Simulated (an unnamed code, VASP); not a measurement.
# InAs: VASP beside the unnamed code, part 3 of 3

Wanted: the spread between two codes on one cell, functional and k mesh. The cell is taken from a series of runs on this material, whose earlier steps may have relaxed, scaled, displaced or heated it; both programs get it as it stands.

VASP 6.6.1 and the unnamed code.

So far: Set-up; the unnamed code: zone-centre phonons, PBEsol; VASP: zone-centre phonons, PBEsol.

## (3) VASP: zone-centre phonons, PBEsol (continued)

Level of this step: PBEsol; plane waves and PAW (As, In_d) (VASP).

Numbers of over 12 decimals in the logs are rounded to 6 here.

From OUTCAR (step 3):

```text
ion  position               nearest neighbor table
   1  0.750  0.750  0.750-   2 2.69   2 2.69   2 2.69   2 2.69
   2  0.000  0.000  0.000-   1 2.69   1 2.69   1 2.69   1 2.69

  LATTYP: Found a trigonal (rhomboedric) cell.
 ALAT       =     4.3883563143
 COS(alpha) =     0.4997910383

 Subroutine GETGRP returns: Found  6 space group operations
 (whereof  6 operations were pure point group operations)

The static configuration has the point symmetry C_3v.

   k-points           NKPTS =   1728   k-points in BZ     NKDIM =   1728   number of bands    NBANDS=     15

   dimension x,y,z NGX =    32 NGY =   32 NGZ =   32
   dimension x,y,z NGXF=    64 NGYF=   64 NGZF=   64

   ENCUT  =  500.0 eV  36.75 Ry    6.06 a.u.   8.00  8.00  8.00*2*pi/ulx,y,z

   NELECT =      18.0000    total number of electrons

 k-points in reciprocal lattice and weights: Points of the shifted mesh
   0.04166667  0.04166667  0.04166667       0.001
   0.04166667  0.04166667  0.12500000       0.001
   0.04166667  0.04166667  0.20833333       0.001
   0.04166667  0.04166667  0.29166667       0.001
   0.04166667  0.04166667  0.37500000       0.001
   0.04166667  0.04166667  0.45833333       0.001
   0.04166667  0.04166667  0.54166667       0.001
   0.04166667  0.04166667  0.62500000       0.001
   0.04166667  0.04166667  0.70833333       0.001
[...]
0.95833333  0.95833333  0.87500000       0.001
   0.95833333  0.95833333  0.95833333       0.001

 average (electrostatic) potential at core
       1 -50.2037       2 -97.0941

  Total       -1.0321842     -1.0321842     -1.0321842      0.0003672      0.0003672      0.0003672
  in kB      -27.6656600    -27.6656600    -27.6656600      0.0098414      0.0098414      0.0098414
  external PRESSURE =     -27.6656600 kB  Pullay stress =       0.0000000 kB

  energy-cutoff  :      500.00
  volume of cell :       59.78
      direct lattice vectors                 reciprocal lattice vectors
    -0.000648382  3.103036474  3.103036474    -0.161081998  0.161115663  0.161115663
     3.103036474 -0.000648382  3.103036474     0.161115663 -0.161081998  0.161115663
     3.103036474  3.103036474 -0.000648382     0.161115663  0.161115663 -0.161081998

 POSITION                                       TOTAL-FORCE (eV/Angst)
 -----------------------------------------------------------------------------------
      4.65387      4.65387      4.65387        -0.000136     -0.000136     -0.000136
      0.00020      0.00020      0.00020         0.000136      0.000136      0.000136
 -----------------------------------------------------------------------------------
    total drift:                               -0.000018     -0.000018     -0.000018

 Eigenvectors and eigenvalues of the dynamical matrix
 ----------------------------------------------------

   1 f  =    5.831706 THz    36.641690 2PiTHz  194.524776 cm-1    24.117988 meV
             X         Y         Z           dx          dy          dz
      4.653866  4.653866  4.653866    -0.448681   -0.448681   -0.448681
      0.000202  0.000202  0.000202     0.363343    0.363343    0.363343

   2 f  =    5.822797 THz    36.585715 2PiTHz  194.227614 cm-1    24.081144 meV
             X         Y         Z           dx          dy          dz
      4.653866  4.653866  4.653866     0.371513    0.259750   -0.631263
      0.000202  0.000202  0.000202    -0.300827   -0.210329    0.511156

   3 f  =    5.822797 THz    36.585715 2PiTHz  194.227614 cm-1    24.081144 meV
             X         Y         Z           dx          dy          dz
      4.653866  4.653866  4.653866    -0.514427    0.578953   -0.064526
      0.000202  0.000202  0.000202     0.416549   -0.468798    0.052249

   4 f/i=    0.006862 THz     0.043116 2PiTHz    0.228898 cm-1     0.028380 meV
             X         Y         Z           dx          dy          dz
      4.653866  4.653866  4.653866    -0.067290   -0.407503    0.474793
      0.000202  0.000202  0.000202    -0.083102   -0.503255    0.586356

   5 f/i=    0.006862 THz     0.043116 2PiTHz    0.228898 cm-1     0.028380 meV
             X         Y         Z           dx          dy          dz
      4.653866  4.653866  4.653866    -0.509394    0.312972    0.196422
      0.000202  0.000202  0.000202    -0.629087    0.386512    0.242575

   6 f/i=    0.007112 THz     0.044687 2PiTHz    0.237236 cm-1     0.029414 meV
             X         Y         Z           dx          dy          dz
      4.653866  4.653866  4.653866     0.363343    0.363343    0.363343
      0.000202  0.000202  0.000202     0.448681    0.448681    0.448681

 ELASTIC MODULI CONTR FROM IONIC RELAXATION (kBar)
 Direction    XX          YY          ZZ          XY          YZ          ZX
 --------------------------------------------------------------------------------
 XX          -0.0043      0.0016      0.0016     -0.0872      0.7229     -0.2497
 YY           0.0016     -0.0043      0.0016     -0.2497     -0.0872      0.7229
 ZZ           0.0016      0.0016     -0.0043      0.7229     -0.2497     -0.0872
 XY          -0.0872     -0.2497      0.7229   -135.7030      1.1210      1.1210
 YZ           0.7229     -0.0872     -0.2497      1.1210   -135.7030      1.1210
 ZX          -0.2497      0.7229     -0.0872      1.1210      1.1210   -135.7030
 --------------------------------------------------------------------------------
```

## (4) Comparison

Known differences besides the potentials themselves: the data sets hold 28 valence electrons in the unnamed code (on its PAW soft_1 files) and 18 in VASP; the cutoff is 420 eV in the unnamed code and 500 eV in VASP; the unnamed code makes its cores anew for this functional, VASP keeps those of its PBE data sets. Total energies have different zeros and are not compared.

Compared:

| quantity | unnamed code | VASP | difference |
| --- | --- | --- | --- |
| optical mode 1 to 2 (cm⁻¹) | 193.5 | 194.2 | -0.35 % |
| optical mode 3 (cm⁻¹) | 193.8 | 194.5 | -0.35 % |

Modes are paired by rising frequency, not by their patterns, so a pair may set unlike modes beside each other; they are those without the splitting of longitudinal modes.

## (5) Summary of results

| Property | Result |
| --- | --- |
| r.m.s. difference of the optical zone-centre modes, each program's sorted by frequency (zone-centre phonons, PBEsol) | 0.69 cm⁻¹ |

In words: The r.m.s. difference of the optical zone-centre modes, each program's sorted by frequency is 0.69 cm⁻¹ (zone-centre phonons, PBEsol). The data sets hold unlike numbers of valence electrons (28 in the unnamed code and 18 in VASP), so part of the differences may come from the potentials. Such differences can come from data sets, numerical settings and the points named under the comparisons, not from the functional's error against experiment.

What the underlying runs cost (DFPT phonons, PBEsol, InAs, 2 atoms, k-mesh 12×12×12), on shared hosts:

| program | cutoff | hardware | wall time |
| --- | --- | --- | --- |
| VASP | 500 eV | 2 MPI ranks of Intel Xeon Platinum 8488C (Sapphire Rapids) | not given |
| unnamed code | 420 eV | 4 threads of Intel Xeon 6975P-C (Granite Rapids) | 23 s |

[Lines on the potential files, build, host, timing and source positions are cut from VASP's logs without a mark.]

[Logs are printed without paths, hosts, clocks, repeated set-up lines and the standing remarks that a program may print on its own settings, such as how far it seeks lower states.]

[Hosts, paths, dates, database ids (printed as entryN), source tags and the programs' standing remarks are cut or masked in the printed files.]

[VASP runs that did not converge can be left out without a line of their own.]
